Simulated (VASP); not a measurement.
# Sr2ZrGeO6 (Fm-3m) in VASP: notebook

Sr2ZrGeO6 is run at these levels: PBE+U, PBE-based global hybrid with 10 % exact exchange; tasks: single point.

Program: VASP 6.6.1. These are calculated values, not measurements. Logs are shortened: lines on timing, memory, paths and dates and some standing lists are left out, and cuts for length are marked.

## Step 1: The cell of the first run

Symmetry: Fm-3m, No. 225, cubic system. The conventional cell has a = 8.026 Å, b = 8.026 Å, c = 8.026 Å, α = 90.00°, β = 90.00°, γ = 90.00°. Sr (site symmetry -43m) has 12 O at 2.84 Å and 4 Zr at 3.48 Å and 4 Ge at 3.48 Å within 3.7 Å. Within 2.8 Å of Zr (site symmetry m-3m) lie 6 O at 2.09 Å. Within 2.5 Å of Ge (site symmetry m-3m) lie 6 O at 1.92 Å. Within 2.5 Å of O (site symmetry 4mm) lie 1 Ge at 1.92 Å and 1 Zr at 2.09 Å.

## Step 2: Single point, PBE+U

Input file INCAR:

```
SYSTEM = Sr2ZrGeO6
PREC = Accurate
ENCUT = 520
EDIFF = 1E-7
ISMEAR = 0
SIGMA = 0.01
LREAL = .False.
LASPH = .True.
NELM = 150
ALGO = Normal
ISIF = 2
LWAVE = .False.
LCHARG = .True.
LMAXMIX = 4
LDAU = .True.
LDAUTYPE = 2
LDAUL = -1 2 -1 -1
LDAUU = 0 6 0 0
LDAUJ = 0 0 0 0
LDAUPRINT = 1
GGA = PE
LELF = .True.
LVHAR = .True.
NBANDS = 52
LUSENCCL = .False.
```

Input file KPOINTS:

```
Automatic mesh
0
Gamma
  4 4 4
  0 0 0
```

Input file POSCAR:

```
Sr2ZrGeO6
1.0
    0.0000000000      4.0128415400      4.0128415400
    4.0128415400      0.0000000000      4.0128415400
    4.0128415400      4.0128415400      0.0000000000
Sr Zr Ge O
2 1 1 6
Direct
    0.2500000000      0.2500000000      0.2500000000
    0.7500000000      0.7500000000      0.7500000000
    0.5000000000      0.5000000000      0.5000000000
    0.0000000000      0.0000000000      0.0000000000
    0.7608366600      0.2391633400      0.2391633400
    0.2391633400      0.7608366600      0.7608366600
    0.2391633400      0.7608366600      0.2391633400
    0.7608366600      0.2391633400      0.7608366600
    0.2391633400      0.2391633400      0.7608366600
    0.7608366600      0.7608366600      0.2391633400
```

Potentials or basis: VASP PAW PBE potentials, release 64 (Sr_sv, Zr_sv, Ge_d, O).

Run with:

```
> cat potpaw_PBE.64/Sr_sv/POTCAR potpaw_PBE.64/Zr_sv/POTCAR potpaw_PBE.64/Ge_d/POTCAR potpaw_PBE.64/O/POTCAR > POTCAR
> mpirun -np 1 vasp_std > vasp.out
```

OUTCAR:

```text
SYSTEM = Sr2ZrGeO6
   PREC = Accurate
   ENCUT = 520
   EDIFF = 1E-7
   ISMEAR = 0
   LREAL = .False.
   LASPH = .True.
   NELM = 150
   ISIF = 2
   GGA = PE

 ion  position               nearest neighbor table
   1  0.250  0.250  0.250-   5 2.84   8 2.84  10 2.84   6 2.84   7 2.84  10 2.84   6 2.84   8 2.84
                             9 2.84   5 2.84   7 2.84   9 2.84   3 3.48   4 3.48   4 3.48   4 3.48
   2  0.750  0.750  0.750-   6 2.84   8 2.84  10 2.84   5 2.84   7 2.84  10 2.84   5 2.84   8 2.84
                             9 2.84   6 2.84   7 2.84   9 2.84   4 3.48   3 3.48   3 3.48   4 3.48
   3  0.500  0.500  0.500-   5 2.09   6 2.09   7 2.09   8 2.09   9 2.09  10 2.09   1 3.48   1 3.48
                             1 3.48   2 3.48   1 3.48   2 3.48   2 3.48   2 3.48
   4  0.000  0.000  0.000-   5 1.92   6 1.92   7 1.92   8 1.92   9 1.92  10 1.92   2 3.48   2 3.48
                             1 3.48   2 3.48   2 3.48   1 3.48   1 3.48   1 3.48
   5  0.761  0.239  0.239-   4 1.92   3 2.09   1 2.84   2 2.84   2 2.84   1 2.84
   6  0.239  0.761  0.761-   4 1.92   3 2.09   2 2.84   2 2.84   1 2.84   1 2.84
   7  0.239  0.761  0.239-   4 1.92   3 2.09   1 2.84   2 2.84   2 2.84   1 2.84
   8  0.761  0.239  0.761-   4 1.92   3 2.09   2 2.84   2 2.84   1 2.84   1 2.84
   9  0.239  0.239  0.761-   4 1.92   3 2.09   1 2.84   2 2.84   2 2.84   1 2.84
  10  0.761  0.761  0.239-   4 1.92   3 2.09   2 2.84   2 2.84   1 2.84   1 2.84

  LATTYP: Found a face centered cubic cell.
 ALAT       =     8.0256830800

  Lattice vectors:

 A1 = (   0.0000000000,   4.0128415400,   4.0128415400)
 A2 = (   4.0128415400,   0.0000000000,   4.0128415400)
 A3 = (   4.0128415400,   4.0128415400,   0.0000000000)

Analysis of symmetry for initial positions (statically):
=====================================================================
 Subroutine PRICEL returns:
 Original cell was already a primitive cell.

 Routine SETGRP: Setting up the symmetry group for a
 face centered cubic supercell.

 Subroutine GETGRP returns: Found 48 space group operations
 (whereof 48 operations were pure point group operations)
 out of a pool of 48 trial point group operations.

The static configuration has the point symmetry O_h .

Analysis of symmetry for dynamics (positions and initial velocities):
=====================================================================
 Subroutine PRICEL returns:
 Original cell was already a primitive cell.

 Routine SETGRP: Setting up the symmetry group for a
 face centered cubic supercell.

 Subroutine GETGRP returns: Found 48 space group operations
 (whereof 48 operations were pure point group operations)
 out of a pool of 48 trial point group operations.

The dynamic configuration has the point symmetry O_h .

 Subroutine INISYM returns: Found 48 space group operations
 (whereof 48 operations are pure point group operations),
 and found     1 'primitive' translations

----------------------------------------------------------------------------------------

                                     Primitive cell

  volume of cell :     129.2367

  direct lattice vectors                    reciprocal lattice vectors
     0.000000000  4.012841540  4.012841540    -0.124599986  0.124599986  0.124599986
     4.012841540  0.000000000  4.012841540     0.124599986 -0.124599986  0.124599986
     4.012841540  4.012841540  0.000000000     0.124599986  0.124599986 -0.124599986

  length of vectors
     5.675014930  5.675014930  5.675014930     0.215813507  0.215813507  0.215813507

  position of ions in fractional coordinates (direct lattice)
     0.250000000  0.250000000  0.250000000
     0.750000000  0.750000000  0.750000000
     0.500000000  0.500000000  0.500000000
     0.000000000  0.000000000  0.000000000
     0.760836660  0.239163340  0.239163340
     0.239163340  0.760836660  0.760836660
     0.239163340  0.760836660  0.239163340
     0.760836660  0.239163340  0.760836660
     0.239163340  0.239163340  0.760836660
     0.760836660  0.760836660  0.239163340

  ion indices of the primitive-cell ions
   primitive index   ion index
                 1           1
[... 70 lines left out ...]
   ISIF   =      2    stress and relaxation
   ISYM   =      2    0-nonsym 1-usesym 2-fastsym
   POTIM  = 0.5000    time-step for ionic-motion
   TEBEG  =    0.0;   TEEND  =   0.0 temperature during run
   PSTRESS=    0.0 pullay stress
   NELECT =      82.0000    total number of electrons
   NUPDOWN=      -1.0000    fix difference up-down
   EMIN   =  10.00;   EMAX   =-10.00  energy-range for DOS
   EFERMI =   0.00;   METHOD = LEGACY
   ISMEAR =     0;   SIGMA  =   0.01  broadening in eV -4-tet -1-fermi 0-gaus
   EFERMI_NEDOS =   21; number of points for ismear=-14 and -15
   IALGO  =     38    algorithm
   IMIX   =      4    mixing-type and parameters
     AMIX     =   0.40;   BMIX     =  1.00
     AMIX_MAG =   1.60;   BMIX_MAG =  1.00
  volume/ion in A,a.u.               =      12.92        87.21
  Fermi-wavevector in a.u.,A,eV,Ry     =   1.406752  2.658375 26.925253  1.978950
  Thomas-Fermi vector in A             =   2.529080
   LORBIT       =      0    0 simple, 1 ext, 2 COOP (PROOUT), +10 PAW based schemes
 LDA+U is selected, type is set to LDAUTYPE =  2
   angular momentum for each species LDAUL =    -1    2   -1   -1
   U (eV)           for each species LDAUU =   0.0  6.0  0.0  0.0
   J (eV)           for each species LDAUJ =   0.0  0.0  0.0  0.0
   GGA     = PE    functional components
   LHFCALC =     F    Hartree Fock is set to
   AEXX    =    0.0000 exact exchange contribution
   IVDW    =     0    specifies the selected vdW correction
   LEPSILON=     F    determine dielectric tensor
   LRPA    =     F    only Hartree local field effects (RPA)
 non-spin polarized calculation
 Gauss-broadening in eV      SIGMA  =   0.01
  energy-cutoff  :      520.00
  volume of cell :      129.24
 maximum number of plane-waves:      3511
   NGX = 21   NGY = 21   NGZ = 21

atom =   3  type =  2  l = 2

 onsite density matrix

spin component  1

  0.0809  0.0000  0.0000 -0.0000 -0.0000
  0.0000  0.0809 -0.0000 -0.0000  0.0000
  0.0000 -0.0000  0.1814 -0.0000  0.0000
 -0.0000 -0.0000 -0.0000  0.0809  0.0000
 -0.0000  0.0000  0.0000  0.0000  0.1814

spin component  2

  0.0809  0.0000  0.0000 -0.0000 -0.0000
  0.0000  0.0809 -0.0000 -0.0000  0.0000
  0.0000 -0.0000  0.1814 -0.0000  0.0000
 -0.0000 -0.0000 -0.0000  0.0809  0.0000
 -0.0000  0.0000  0.0000  0.0000  0.1814

 occupancies and eigenvectors

  o =  0.0809  v =  0.0000  0.9974 -0.0000 -0.0725  0.0000  0.0000  0.0000  0.0000  0.0000  0.0000      0.0000  0.0000  0.0000  0.0000  0.0000  0.0000  0.0000  0.0000  0.0000  0.0000
  o =  0.0809  v =  0.0000  0.0000  0.0000  0.0000  0.0000  0.0000  0.9974 -0.0000 -0.0725  0.0000      0.0000  0.0000  0.0000  0.0000  0.0000  0.0000  0.0000  0.0000  0.0000  0.0000
  o =  0.0809  v =  0.0000 -0.0725 -0.0000 -0.9974  0.0000  0.0000  0.0000  0.0000  0.0000  0.0000      0.0000  0.0000  0.0000  0.0000  0.0000  0.0000  0.0000  0.0000  0.0000  0.0000
  o =  0.0809  v =  0.0000  0.0000  0.0000  0.0000  0.0000  0.0000 -0.0725 -0.0000 -0.9974  0.0000      0.0000  0.0000  0.0000  0.0000  0.0000  0.0000  0.0000  0.0000  0.0000  0.0000
  o =  0.0809  v =  0.0000  0.0000  0.0000  0.0000  0.0000  1.0000  0.0000  0.0000  0.0000  0.0000      0.0000  0.0000  0.0000  0.0000  0.0000  0.0000  0.0000  0.0000  0.0000  0.0000
  o =  0.0809  v =  1.0000  0.0000  0.0000  0.0000  0.0000  0.0000  0.0000  0.0000  0.0000  0.0000      0.0000  0.0000  0.0000  0.0000  0.0000  0.0000  0.0000  0.0000  0.0000  0.0000
  o =  0.1814  v =  0.0000  0.0000  0.0215 -0.0000 -0.9998  0.0000  0.0000  0.0000  0.0000  0.0000      0.0000  0.0000  0.0000  0.0000  0.0000  0.0000  0.0000  0.0000  0.0000  0.0000
  o =  0.1814  v =  0.0000  0.0000  0.0000  0.0000  0.0000  0.0000  0.0000  0.0215 -0.0000 -0.9998      0.0000  0.0000  0.0000  0.0000  0.0000  0.0000  0.0000  0.0000  0.0000  0.0000
  o =  0.1814  v =  0.0000 -0.0000 -0.9998  0.0000 -0.0215  0.0000  0.0000  0.0000  0.0000  0.0000      0.0000  0.0000  0.0000  0.0000  0.0000  0.0000  0.0000  0.0000  0.0000  0.0000
  o =  0.1814  v =  0.0000  0.0000  0.0000  0.0000  0.0000  0.0000 -0.0000 -0.9998  0.0000 -0.0215      0.0000  0.0000  0.0000  0.0000  0.0000  0.0000  0.0000  0.0000  0.0000  0.0000

 number of electron      82.0000017 magnetization

 Free energy of the ion-electron system (eV)
  ---------------------------------------------------
  ext. energy  EPLUGINS =         0.00000000
  ---------------------------------------------------
  free energy    TOTEN  =       -70.41980476 eV

  energy without entropy =      -70.41980476  energy(sigma->0) =      -70.41980476

 E-fermi :   4.2139     XC(G=0): -11.0120

 val. band max:        4.1092642328   @ k =   0.0000   0.0000   0.0000
 cond. band min:       8.4440355893   @ k =   0.5000   0.5000   0.0000
 fundamental gap:      4.3347713565
 Fermi energy:         4.2138927898

 k-point     1 :       0.0000    0.0000    0.0000
  band No.  band energies     occupation
      1     -44.6480      2.00000
      2     -28.9756      2.00000
      3     -28.9345      2.00000
      4     -22.8212      2.00000
      5     -22.8212      2.00000
      6     -22.8212      2.00000
[... 429 lines left out ...]
     51      11.9593      0.00000
     52      12.2911      0.00000

------------------------ aborting loop because EDIFF is reached ----------------------------------------

  FORCE on cell =-STRESS in cart. coord.  units (eV):
  Direction    XX          YY          ZZ          XY          YZ          ZX
  --------------------------------------------------------------------------------------
  -------------------------------------------------------------------------------------
  Total        1.6815679      1.6815679      1.6815679     -0.0000000     -0.0000000      0.0000000
  in kB       20.8467790     20.8467790     20.8467790     -0.0000000     -0.0000000      0.0000000
  external PRESSURE =      20.8467790 kB  Pullay stress =       0.0000000 kB

 VOLUME and BASIS-vectors are now :
 -----------------------------------------------------------------------------
  energy-cutoff  :      520.00
  volume of cell :      129.24
      direct lattice vectors                 reciprocal lattice vectors
     0.000000000  4.012841540  4.012841540    -0.124599986  0.124599986  0.124599986
     4.012841540  0.000000000  4.012841540     0.124599986 -0.124599986  0.124599986
     4.012841540  4.012841540  0.000000000     0.124599986  0.124599986 -0.124599986

 POSITION                                       TOTAL-FORCE (eV/Angst)
 -----------------------------------------------------------------------------------
      2.00642      2.00642      2.00642        -0.000000     -0.000000      0.000000
      6.01926      6.01926      6.01926         0.000000      0.000000      0.000000
      4.01284      4.01284      4.01284         0.000000      0.000000      0.000000
      0.00000      0.00000      0.00000         0.000000     -0.000000      0.000000
      1.91945      4.01284      4.01284        -0.347639      0.000000      0.000000
      6.10623      4.01284      4.01284         0.347639      0.000000      0.000000
      4.01284      1.91945      4.01284         0.000000     -0.347639      0.000000
      4.01284      6.10623      4.01284         0.000000      0.347639      0.000000
      4.01284      4.01284      1.91945         0.000000      0.000000     -0.347639
      4.01284      4.01284      6.10623         0.000000      0.000000      0.347639
 -----------------------------------------------------------------------------------
    total drift:                                0.000000      0.000000      0.000000

  FREE ENERGIE OF THE ION-ELECTRON SYSTEM (eV)
  ---------------------------------------------------
  free  energy   TOTEN  =       -70.4198047633 eV

  energy  without entropy=      -70.4198047633  energy(sigma->0) =      -70.41980476
```

Wall time 47 s (1 × NVIDIA H100 80GB with 1 thread of AMD EPYC 7R13 (Zen 3), shared host); peak memory 1.3 GiB.

Results:

| Item | Value |
| --- | --- |
| Free energy | -70.4198 eV |
| Pressure | 2.1 GPa |
| Largest force | 0.348 eV/Å |
| Band gap on the k mesh | 4.33 eV (least direct gap 4.36 eV) |

Forces in eV/Å, atoms in the order of the input:
```
Sr   0.000  0.000  0.000
Sr   0.000  0.000  0.000
Zr   0.000  0.000  0.000
Ge   0.000  0.000  0.000
O   -0.348  0.000  0.000
O    0.348  0.000  0.000
O    0.000 -0.348  0.000
O    0.000  0.348  0.000
O    0.000  0.000 -0.348
O    0.000  0.000  0.348
```

Eigenvalues of the final occupation matrices:
| site | spin | trace | eigenvalues |
| --- | --- | --- | --- |
| site 3 d | 1 | 0.61 | 0.08 0.08 0.08 0.18 0.18 |
| site 3 d | 2 | 0.61 | 0.08 0.08 0.08 0.18 0.18 |

## Step 3: Single point, PBE-based global hybrid with 10 % exact exchange

POSCAR is that of step 2.

Input file INCAR.step1:

```
ALGO = Normal ; EDIFF = 1E-5
ENCUT = 520 ; GGA = PE
ISIF = 2 ; ISMEAR = 0
LASPH = True ; LCHARG = False
LREAL = False ; LUSENCCL = False
LWAVE = True ; NBANDS = 52
NELM = 80 ; PREC = Accurate
SIGMA = 0.01
```

Input file INCAR.step2:

```
AEXX = 0.1 ; ALGO = Normal
EDIFF = 1E-7 ; ENCUT = 520
GGA = PE ; ISIF = 2
ISMEAR = 0 ; ISTART = 1
LASPH = True ; LCHARG = False
LHFCALC = True ; LREAL = False
LUSENCCL = False ; LWAVE = False
NBANDS = 52 ; NELM = 80
PREC = Accurate ; PRECFOCK = Fast
SIGMA = 0.01
```

Input file KPOINTS:

```
k-points
0
Gamma
  4 4 4
```

Potentials or basis: VASP PAW PBE potentials, release 64 (Sr_sv, Zr_sv, Ge_d, O).

Run with:

```
> cat potpaw_PBE.64/Sr_sv/POTCAR potpaw_PBE.64/Zr_sv/POTCAR potpaw_PBE.64/Ge_d/POTCAR potpaw_PBE.64/O/POTCAR > POTCAR
> cp INCAR.step1 INCAR
> mpirun -np 1 vasp_std > vasp.out
> cp INCAR.step2 INCAR
> mpirun -np 1 vasp_std > vasp.out
```

OUTCAR:

```text
AEXX = 0.1
   EDIFF = 1E-7
   ENCUT = 520
   GGA = PE
   ISIF = 2
   ISMEAR = 0
   ISTART = 1
   LASPH = True
   LHFCALC = True
   LREAL = False
   NELM = 80
   PREC = Accurate
   PRECFOCK = Fast

 ion  position               nearest neighbor table
   1  0.250  0.250  0.250-   5 2.84   8 2.84  10 2.84   6 2.84   7 2.84  10 2.84   6 2.84   8 2.84
[... 657 lines left out ...]
  Total       -3.0121194     -3.0121194     -3.0121194      0.0000000     -0.0000000      0.0000000
  in kB      -37.3419277    -37.3419277    -37.3419277      0.0000000     -0.0000000      0.0000000
  external PRESSURE =     -37.3419277 kB  Pullay stress =       0.0000000 kB

 VOLUME and BASIS-vectors are now :
 -----------------------------------------------------------------------------
  energy-cutoff  :      520.00
  volume of cell :      129.24
      direct lattice vectors                 reciprocal lattice vectors
     0.000000000  4.012841540  4.012841540    -0.124599986  0.124599986  0.124599986
     4.012841540  0.000000000  4.012841540     0.124599986 -0.124599986  0.124599986
     4.012841540  4.012841540  0.000000000     0.124599986  0.124599986 -0.124599986

 POSITION                                       TOTAL-FORCE (eV/Angst)
 -----------------------------------------------------------------------------------
      2.00642      2.00642      2.00642        -0.000000     -0.000000      0.000000
      6.01926      6.01926      6.01926        -0.000000     -0.000000     -0.000000
      4.01284      4.01284      4.01284        -0.000000     -0.000000      0.000000
      0.00000      0.00000      0.00000        -0.000000     -0.000000     -0.000000
      1.91945      4.01284      4.01284         0.156636     -0.000000      0.000000
      6.10623      4.01284      4.01284        -0.156636     -0.000000      0.000000
      4.01284      1.91945      4.01284        -0.000000      0.156636      0.000000
      4.01284      6.10623      4.01284        -0.000000     -0.156636      0.000000
      4.01284      4.01284      1.91945        -0.000000     -0.000000      0.156636
      4.01284      4.01284      6.10623        -0.000000     -0.000000     -0.156636
 -----------------------------------------------------------------------------------
    total drift:                                0.000002     -0.000000      0.000001

  FREE ENERGIE OF THE ION-ELECTRON SYSTEM (eV)
  ---------------------------------------------------
  free  energy   TOTEN  =       -81.9335220234 eV

  energy  without entropy=      -81.9335220234  energy(sigma->0) =      -81.93352202
```

Run time: 62 min. Hardware: 1 × NVIDIA H100 80GB with 1 thread of AMD EPYC 7R13 (Zen 3), shared host; peak memory 1.3 GiB.

Results:

| Quantity | Value |
| --- | --- |
| Free energy | -81.9335 eV |
| Pressure | -3.7 GPa |
| Largest force | 0.157 eV/Å |
| Band gap on the k mesh | 5.05 eV (least direct gap 5.11 eV) |

Forces in eV/Å, atoms in the order of the input:
```
Sr   0.000  0.000  0.000
Sr   0.000  0.000  0.000
Zr   0.000  0.000  0.000
Ge   0.000  0.000  0.000
O    0.157  0.000  0.000
O   -0.157  0.000  0.000
O    0.000  0.157  0.000
O    0.000 -0.157  0.000
O    0.000  0.000  0.157
O    0.000  0.000 -0.157
```

Levels at points of the mesh, in eV from the valence-band top:
| k point | band 39 | band 40 | band 41 | band 42 | band 43 | band 44 |
| --- | --- | --- | --- | --- | --- | --- |
| (0.00, 0.00, 0.00) | 0.00 | 0.00 | 0.00 | 5.11 | 5.11 | 5.11 |
| (0.50, 0.00, 0.00) | -0.61 | -0.61 | -0.51 | 5.63 | 5.66 | 5.66 |
| (0.50, 0.50, 0.00) | -1.07 | -1.07 | -0.08 | 5.05 | 5.54 | 6.31 |

Caveat: the cell stands under tension; the PAW data sets were made with another functional, which shifts forces and pressure a little. A k mesh can miss the band edges.
